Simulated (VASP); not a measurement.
# ZrTiN2 (R-3m) in VASP: further runs, part 2 of 2

VASP 6.6.1. The steps go on from the part before.

### Step 3. Single point, PBE

File INCAR:

```
ALGO     = Normal         # electronic algorithm
EDIFF    = 1E-7           # SCF threshold, eV
ENCUT    = 500            # plane-wave cutoff, eV
GGA      = PE             # functional
ISIF     = 2              # what is computed and relaxed
ISMEAR   = 0              # smearing method
LASPH    = T              # aspherical terms in the spheres
LCHARG   = F              # write CHGCAR
LREAL    = F              # projectors in reciprocal space
LWAVE    = F              # write WAVECAR
NBANDS   = 25             # bands
NELM     = 100            # most SCF steps
PREC     = Accurate       # precision mode
SIGMA    = 0.02           # smearing width, eV
```

File KPOINTS:

```
k-points
0
Gamma
  4 4 4
```

File POSCAR:

```
ZrTiN2
1.0
    1.5739121241      0.9086985885      5.1181518042
   -1.5739121241      0.9086985885      5.1181518042
    0.0000000000     -1.8173971771      5.1181518042
Zr Ti N
1 1 2
Direct
    0.5000000000      0.5000000000      0.5000000000
    0.0000000000      0.0000000000      0.0000000000
    0.2563260000      0.2563260000      0.2563260000
    0.7436740000      0.7436740000      0.7436740000
```

Potentials or basis: VASP PAW PBE potentials, release 64 (Zr_sv_GW, Ti_sv_GW, N_GW).

On the command line:

```
cat potpaw_PBE.64/Zr_sv_GW/POTCAR potpaw_PBE.64/Ti_sv_GW/POTCAR potpaw_PBE.64/N_GW/POTCAR > POTCAR
mpirun -np 1 vasp_std > vasp.out
```

OUTCAR:

```text
EDIFF = 1E-7
   ENCUT = 500
   GGA = PE
   ISIF = 2
   ISMEAR = 0
   LASPH = T
   LREAL = F
   NELM = 100
   PREC = Accurate

 ion  position               nearest neighbor table
   1  0.500  0.500  0.500-
   2  0.000  0.000  0.000-   4 2.17   4 2.17   3 2.17   3 2.17   4 2.17   3 2.17
   3  0.256  0.256  0.256-   2 2.17   2 2.17   2 2.17
   4  0.744  0.744  0.744-   2 2.17   2 2.17   2 2.17

  LATTYP: Found a trigonal (rhomboedric) cell.
 ALAT       =     5.4312439082
 COS(alpha) =     0.8320452294

  Lattice vectors:

 A1 = (   1.5739121241,   0.9086985885,   5.1181518042)
 A2 = (  -1.5739121241,   0.9086985885,   5.1181518042)
 A3 = (   0.0000000000,  -1.8173971771,   5.1181518042)

Analysis of symmetry for initial positions (statically):
=====================================================================
 Subroutine PRICEL returns:
 Original cell was already a primitive cell.

 Routine SETGRP: Setting up the symmetry group for a
 trigonal (rhombohedral) supercell.

 Subroutine GETGRP returns: Found 12 space group operations
 (whereof 12 operations were pure point group operations)
 out of a pool of 12 trial point group operations.

The static configuration has the point symmetry D_3d.

Analysis of symmetry for dynamics (positions and initial velocities):
=====================================================================
 Subroutine PRICEL returns:
 Original cell was already a primitive cell.

 Routine SETGRP: Setting up the symmetry group for a
 trigonal (rhombohedral) supercell.

 Subroutine GETGRP returns: Found 12 space group operations
 (whereof 12 operations were pure point group operations)
 out of a pool of 12 trial point group operations.

The dynamic configuration has the point symmetry D_3d.

 Subroutine INISYM returns: Found 12 space group operations
 (whereof 12 operations are pure point group operations),
 and found     1 'primitive' translations

----------------------------------------------------------------------------------------

                                     Primitive cell

  volume of cell :      43.9202

  direct lattice vectors                    reciprocal lattice vectors
     1.573912124  0.908698588  5.118151804     0.317679744  0.183412485  0.065127676
    -1.573912124  0.908698588  5.118151804    -0.317679744  0.183412485  0.065127676
     0.000000000 -1.817397177  5.118151804     0.000000000 -0.366824971  0.065127676

  length of vectors
     5.431243908  5.431243908  5.431243908     0.372561637  0.372561637  0.372561637

  position of ions in fractional coordinates (direct lattice)
     0.500000000  0.500000000  0.500000000
     0.000000000  0.000000000  0.000000000
     0.256326000  0.256326000  0.256326000
     0.743674000  0.743674000  0.743674000

  ion indices of the primitive-cell ions
   primitive index   ion index
                 1           1
                 2           2
                 3           3
                 4           4

----------------------------------------------------------------------------------------

[... 25 lines left out ...]
            Coordinates               Weight
  0.000000  0.000000  0.000000      1.000000
  0.250000 -0.000000  0.000000      6.000000
  0.500000 -0.000000  0.000000      3.000000
  0.250000  0.250000  0.000000      6.000000
  0.500000  0.250000 -0.000000     12.000000
 -0.250000  0.250000  0.000000      6.000000
  0.500000  0.500000  0.000000      3.000000
  0.250000  0.250000  0.250000      2.000000
  0.500000  0.250000  0.250000      6.000000
 -0.250000  0.250000  0.250000      6.000000
  0.500000  0.500000  0.250000      6.000000
 -0.250000  0.500000  0.250000      6.000000
  0.500000  0.500000  0.500000      1.000000
   k-points           NKPTS =     13   k-points in BZ     NKDIM =     13   number of bands    NBANDS=     25
   number of dos      NEDOS =    301   number of ions     NIONS =      4
   total plane-waves  NPLWV =  64000
   dimension x,y,z NGX =    40 NGY =   40 NGZ =   40
   dimension x,y,z NGXF=    80 NGYF=   80 NGZF=   80
   ions per type =               1   1   2
   NGX,Y,Z   is equivalent  to a cutoff of  12.24, 12.24, 12.24 a.u.
   NGXF,Y,Z  is equivalent  to a cutoff of  24.49, 24.49, 24.49 a.u.
 SYSTEM =  unknown system
   PREC   = accura    normal or accurate (medium, high low for compatibility)
   ISTART =      0    job   : 0-new  1-cont  2-samecut
   ICHARG =      2    charge: 1-file 2-atom 10-const
   ISPIN  =      1    spin polarized calculation?
   LNONCOLLINEAR =      F non collinear calculations
   LSORBIT =      F    spin-orbit coupling
   LASPH  =      T    aspherical Exc in radial PAW
   ENCUT  =  500.0 eV  36.75 Ry    6.06 a.u.   9.90  9.90  9.90*2*pi/ulx,y,z
   NELM   =    100;   NELMIN=  2; NELMDL= -5     # of ELM steps
   EDIFF  = 0.1E-06   stopping-criterion for ELM
   LREAL  =      F    real-space projection
   EDIFFG = 0.1E-05   stopping-criterion for IOM
   NSW    =      0    number of steps for IOM
   IBRION =     -1    ionic relax: 0-MD 1-quasi-New 2-CG
   NFREE  =      0    steps in history (QN), initial steepest desc. (CG)
   ISIF   =      2    stress and relaxation
   ISYM   =      2    0-nonsym 1-usesym 2-fastsym
   POTIM  = 0.5000    time-step for ionic-motion
   TEBEG  =    0.0;   TEEND  =   0.0 temperature during run
   PSTRESS=    0.0 pullay stress
   NELECT =      34.0000    total number of electrons
   NUPDOWN=      -1.0000    fix difference up-down
   EMIN   =  10.00;   EMAX   =-10.00  energy-range for DOS
   EFERMI =   0.00;   METHOD = LEGACY
   ISMEAR =     0;   SIGMA  =   0.02  broadening in eV -4-tet -1-fermi 0-gaus
   EFERMI_NEDOS =   21; number of points for ismear=-14 and -15
   IALGO  =     38    algorithm
   IMIX   =      4    mixing-type and parameters
     AMIX     =   0.40;   BMIX     =  1.00
     AMIX_MAG =   1.60;   BMIX_MAG =  1.00
  volume/ion in A,a.u.               =      10.98        74.10
  Fermi-wavevector in a.u.,A,eV,Ry     =   1.503187  2.840611 30.743314  2.259570
  Thomas-Fermi vector in A             =   2.614330
   LORBIT       =      0    0 simple, 1 ext, 2 COOP (PROOUT), +10 PAW based schemes
   GGA     = PE    functional components
   LHFCALC =     F    Hartree Fock is set to
   AEXX    =    0.0000 exact exchange contribution
   IVDW    =     0    specifies the selected vdW correction
   LEPSILON=     F    determine dielectric tensor
   LRPA    =     F    only Hartree local field effects (RPA)
 non-spin polarized calculation
 Gauss-broadening in eV      SIGMA  =   0.02
  energy-cutoff  :      500.00
  volume of cell :       43.92
 maximum number of plane-waves:      1126
   NGX = 19   NGY = 19   NGZ = 19

 number of electron      34.0000000 magnetization

 Free energy of the ion-electron system (eV)
  ---------------------------------------------------
  ext. energy  EPLUGINS =         0.00000000
  ---------------------------------------------------
  free energy    TOTEN  =       -43.80387145 eV

  energy without entropy =      -43.80120088  energy(sigma->0) =      -43.80253616

 E-fermi :  11.2067     XC(G=0): -12.6496

 val. band max:       11.2029438354   @ k =   0.5000   0.2500  -0.0000
 cond. band min:      11.3206638679   @ k =   0.2500   0.2500   0.2500
 fundamental gap:      0.1177200325
 Fermi energy:        11.2067293776

 k-point     1 :       0.0000    0.0000    0.0000
  band No.  band energies     occupation
      1     -46.5105      2.00000
      2     -38.1075      2.00000
      3     -22.8172      2.00000
      4     -22.6475      2.00000
      5     -22.6475      2.00000
      6     -16.4017      2.00000
[... 353 lines left out ...]
     24      14.7405      0.00000
     25      16.1148      0.00000

------------------------ aborting loop because EDIFF is reached ----------------------------------------

  FORCE on cell =-STRESS in cart. coord.  units (eV):
  Direction    XX          YY          ZZ          XY          YZ          ZX
  --------------------------------------------------------------------------------------
  -------------------------------------------------------------------------------------
  Total       -0.9737725     -0.9737725     -1.1009784      0.0000000      0.0000000      0.0000000
  in kB      -35.5224841    -35.5224841    -40.1628589      0.0000000      0.0000000      0.0000000
  external PRESSURE =     -37.0692757 kB  Pullay stress =       0.0000000 kB

 VOLUME and BASIS-vectors are now :
 -----------------------------------------------------------------------------
  energy-cutoff  :      500.00
  volume of cell :       43.92
      direct lattice vectors                 reciprocal lattice vectors
     1.573912124  0.908698588  5.118151804     0.317679744  0.183412485  0.065127676
    -1.573912124  0.908698588  5.118151804    -0.317679744  0.183412485  0.065127676
     0.000000000 -1.817397177  5.118151804     0.000000000 -0.366824971  0.065127676

 POSITION                                       TOTAL-FORCE (eV/Angst)
 -----------------------------------------------------------------------------------
      0.00000     -0.00000      7.67723        -0.000000     -0.000000      0.000000
      0.00000      0.00000      0.00000         0.000000     -0.000000      0.000000
      0.00000     -0.00000      3.93575         0.000000      0.000000     -0.212687
      0.00000     -0.00000     11.41871         0.000000     -0.000000      0.212687
 -----------------------------------------------------------------------------------
    total drift:                               -0.000000      0.000000      0.000000

  FREE ENERGIE OF THE ION-ELECTRON SYSTEM (eV)
  ---------------------------------------------------
  free  energy   TOTEN  =       -43.8038714491 eV

  energy  without entropy=      -43.8012008777  energy(sigma->0) =      -43.80253616
```

Wall time 83 s (1 thread of AMD EPYC 7R43 (Zen 3), shared host); peak memory 0.21 GiB.

What came out:

- Free energy: -43.8039 eV
- Pressure: -3.7 GPa
- Largest force: 0.213 eV/Å
- Band gap on the k mesh: none (metal or under the smearing width)

Forces in eV/Å, atoms in the order of the input:
```
Zr   0.000  0.000  0.000
Ti   0.000  0.000  0.000
N    0.000  0.000 -0.213
N    0.000  0.000  0.213
```

Caveat: the k mesh is coarse (spacing up to 0.59 Å⁻¹), so the values aren't converged; the cutoff is under 1.25 times the usual one of these potentials, so pressure, stress and relaxed cells hold a basis-set (Pulay) error.

### Step 4. Single point, PBE

File INCAR:

```
  PREC = Accurate
  ENCUT = 500
  EDIFF = 1E-6
  ISMEAR = 0
  SIGMA = 0.02
  LREAL = False
  LASPH = True
  NELM = 80
  ALGO = Normal
  ISIF = 2
  LWAVE = False
  LCHARG = False
  GGA = PE
  NBANDS = 25
```

File KPOINTS:

```
Automatic mesh
0
Gamma
  4 4 4
```

POSCAR is that of step 3.

Potentials or basis: VASP PAW PBE potentials, release 64 (Zr_sv_GW, Ti_sv_GW, N_GW).

On the command line:

```
cat potpaw_PBE.64/Zr_sv_GW/POTCAR potpaw_PBE.64/Ti_sv_GW/POTCAR potpaw_PBE.64/N_GW/POTCAR > POTCAR
mpirun -np 1 vasp_std > vasp.out
```

OUTCAR:

```text
PREC = Accurate
   ENCUT = 500
   EDIFF = 1E-6
   ISMEAR = 0
   LREAL = False
   LASPH = True
   NELM = 80
   ISIF = 2
   GGA = PE

 ion  position               nearest neighbor table
   1  0.500  0.500  0.500-
   2  0.000  0.000  0.000-   4 2.17   4 2.17   3 2.17   3 2.17   4 2.17   3 2.17
   3  0.256  0.256  0.256-   2 2.17   2 2.17   2 2.17
   4  0.744  0.744  0.744-   2 2.17   2 2.17   2 2.17

  LATTYP: Found a trigonal (rhomboedric) cell.
 ALAT       =     5.4312439082
 COS(alpha) =     0.8320452294

  Lattice vectors:

 A1 = (   1.5739121241,   0.9086985885,   5.1181518042)
 A2 = (  -1.5739121241,   0.9086985885,   5.1181518042)
 A3 = (   0.0000000000,  -1.8173971771,   5.1181518042)

Analysis of symmetry for initial positions (statically):
=====================================================================
 Subroutine PRICEL returns:
 Original cell was already a primitive cell.

 Routine SETGRP: Setting up the symmetry group for a
 trigonal (rhombohedral) supercell.

 Subroutine GETGRP returns: Found 12 space group operations
 (whereof 12 operations were pure point group operations)
 out of a pool of 12 trial point group operations.

The static configuration has the point symmetry D_3d.

Analysis of symmetry for dynamics (positions and initial velocities):
=====================================================================
 Subroutine PRICEL returns:
 Original cell was already a primitive cell.

 Routine SETGRP: Setting up the symmetry group for a
 trigonal (rhombohedral) supercell.

 Subroutine GETGRP returns: Found 12 space group operations
 (whereof 12 operations were pure point group operations)
 out of a pool of 12 trial point group operations.

The dynamic configuration has the point symmetry D_3d.

 Subroutine INISYM returns: Found 12 space group operations
[... 105 lines left out ...]
   EFERMI_NEDOS =   21; number of points for ismear=-14 and -15
   IALGO  =     38    algorithm
   IMIX   =      4    mixing-type and parameters
     AMIX     =   0.40;   BMIX     =  1.00
     AMIX_MAG =   1.60;   BMIX_MAG =  1.00
  volume/ion in A,a.u.               =      10.98        74.10
  Fermi-wavevector in a.u.,A,eV,Ry     =   1.503187  2.840611 30.743314  2.259570
  Thomas-Fermi vector in A             =   2.614330
   LORBIT       =      0    0 simple, 1 ext, 2 COOP (PROOUT), +10 PAW based schemes
   GGA     = PE    functional components
   LHFCALC =     F    Hartree Fock is set to
   AEXX    =    0.0000 exact exchange contribution
   IVDW    =     0    specifies the selected vdW correction
   LEPSILON=     F    determine dielectric tensor
   LRPA    =     F    only Hartree local field effects (RPA)
 non-spin polarized calculation
 Gauss-broadening in eV      SIGMA  =   0.02
  energy-cutoff  :      500.00
  volume of cell :       43.92
 maximum number of plane-waves:      1126
   NGX = 19   NGY = 19   NGZ = 19

 number of electron      34.0000000 magnetization

 Free energy of the ion-electron system (eV)
  ---------------------------------------------------
  ext. energy  EPLUGINS =         0.00000000
  ---------------------------------------------------
  free energy    TOTEN  =       -43.80387178 eV

  energy without entropy =      -43.80120274  energy(sigma->0) =      -43.80253726

 E-fermi :  11.2066     XC(G=0): -12.6496

 val. band max:       11.2028421473   @ k =   0.5000   0.2500  -0.0000
 cond. band min:      11.3205480420   @ k =   0.2500   0.2500   0.2500
 fundamental gap:      0.1177058946
 Fermi energy:        11.2065788013

 k-point     1 :       0.0000    0.0000    0.0000
  band No.  band energies     occupation
      1     -46.5111      2.00000
      2     -38.1075      2.00000
      3     -22.8176      2.00000
      4     -22.6482      2.00000
      5     -22.6482      2.00000
      6     -16.4018      2.00000
[... 353 lines left out ...]
     24      14.7402      0.00000
     25      16.1615      0.00000

------------------------ aborting loop because EDIFF is reached ----------------------------------------

  FORCE on cell =-STRESS in cart. coord.  units (eV):
  Direction    XX          YY          ZZ          XY          YZ          ZX
  --------------------------------------------------------------------------------------
  -------------------------------------------------------------------------------------
  Total       -0.9703741     -0.9703741     -1.0972769      0.0000000      0.0000000      0.0000000
  in kB      -35.3985143    -35.3985143    -40.0278306      0.0000000      0.0000000      0.0000000
  external PRESSURE =     -36.9416197 kB  Pullay stress =       0.0000000 kB

 VOLUME and BASIS-vectors are now :
 -----------------------------------------------------------------------------
  energy-cutoff  :      500.00
  volume of cell :       43.92
      direct lattice vectors                 reciprocal lattice vectors
     1.573912124  0.908698588  5.118151804     0.317679744  0.183412485  0.065127676
    -1.573912124  0.908698588  5.118151804    -0.317679744  0.183412485  0.065127676
     0.000000000 -1.817397177  5.118151804     0.000000000 -0.366824971  0.065127676

 POSITION                                       TOTAL-FORCE (eV/Angst)
 -----------------------------------------------------------------------------------
      0.00000     -0.00000      7.67723        -0.000000     -0.000000     -0.000000
      0.00000      0.00000      0.00000         0.000000     -0.000000     -0.000000
      0.00000     -0.00000      3.93575         0.000000      0.000000     -0.213792
      0.00000     -0.00000     11.41871         0.000000     -0.000000      0.213792
 -----------------------------------------------------------------------------------
    total drift:                               -0.000000      0.000000      0.000000

  FREE ENERGIE OF THE ION-ELECTRON SYSTEM (eV)
  ---------------------------------------------------
  free  energy   TOTEN  =       -43.8038717795 eV

  energy  without entropy=      -43.8012027397  energy(sigma->0) =      -43.80253726
```

stdout:

```text
POSCAR found type information on POSCAR ZrTiN
 POSCAR found :  3 types and       4 ions
 scaLAPACK will be used
 LDA part: xc-table for (Slater+PW92), standard interpolation
 POSCAR, INCAR and KPOINTS ok, starting setup
 FFT: planning ... GRIDC
 FFT: planning ... GRID_SOFT
 FFT: planning ... GRID
 WAVECAR not read
 entering main loop
```

Run time: 27 s. Hardware: 1 thread of Intel Xeon 6975P-C (Granite Rapids), shared host; peak memory 0.25 GiB.

What came out:

```yaml
Free_energy: -43.8039 eV
Pressure: -3.7 GPa
Largest_force: 0.214 eV/Å
Band_gap_on_the_k_mesh: none (metal or under the smearing width)
```

Forces in eV/Å, atoms in the order of the input:
```
Zr   0.000  0.000  0.000
Ti   0.000  0.000  0.000
N    0.000  0.000 -0.214
N    0.000  0.000  0.214
```

Stress tensor (GPa, compression positive):
```
-3.54  0.00  0.00
 0.00 -3.54  0.00
 0.00  0.00 -4.00
```

Levels at points of the mesh, in eV from the Fermi level:
| k point | band 14 | band 15 | band 16 | band 17 | band 18 | band 19 | band 20 | band 21 |
| --- | --- | --- | --- | --- | --- | --- | --- | --- |
| (0.00, 0.00, 0.00) | -2.16 | -2.16 | -2.08 | -0.36 | -0.36 | -0.33 | 1.11 | 1.11 |
| (0.50, 0.00, 0.00) | -4.47 | -4.34 | -4.18 | -0.31 | -0.20 | 1.74 | 1.94 | 3.70 |
| (0.50, 0.50, 0.00) | -4.93 | -3.05 | -3.04 | -2.93 | 1.64 | 1.86 | 2.45 | 2.45 |
| (0.50, 0.50, 0.50) | -4.33 | -4.07 | -4.07 | 0.48 | 0.48 | 0.66 | 0.91 | 1.45 |

Caveat: the k mesh is coarse (spacing up to 0.59 Å⁻¹), so the values aren't converged; the cutoff is under 1.25 times the usual one of these potentials, so pressure, stress and relaxed cells hold a basis-set (Pulay) error.

### Step 5. For comparison

An earlier run on the cell as given: functional PBEsol; potentials or basis VASP PAW PBE potentials, release 64 (Zr_sv, Ti_sv, N); cutoff 520 eV; k mesh 10 × 10 × 10; occupations fermi-dirac, width 0.05 eV; no spin polarisation.

* Pressure: -9.9 GPa
* Largest force: 0.212 eV/Å
* Band gap on the k mesh: none (metal or under the smearing width)
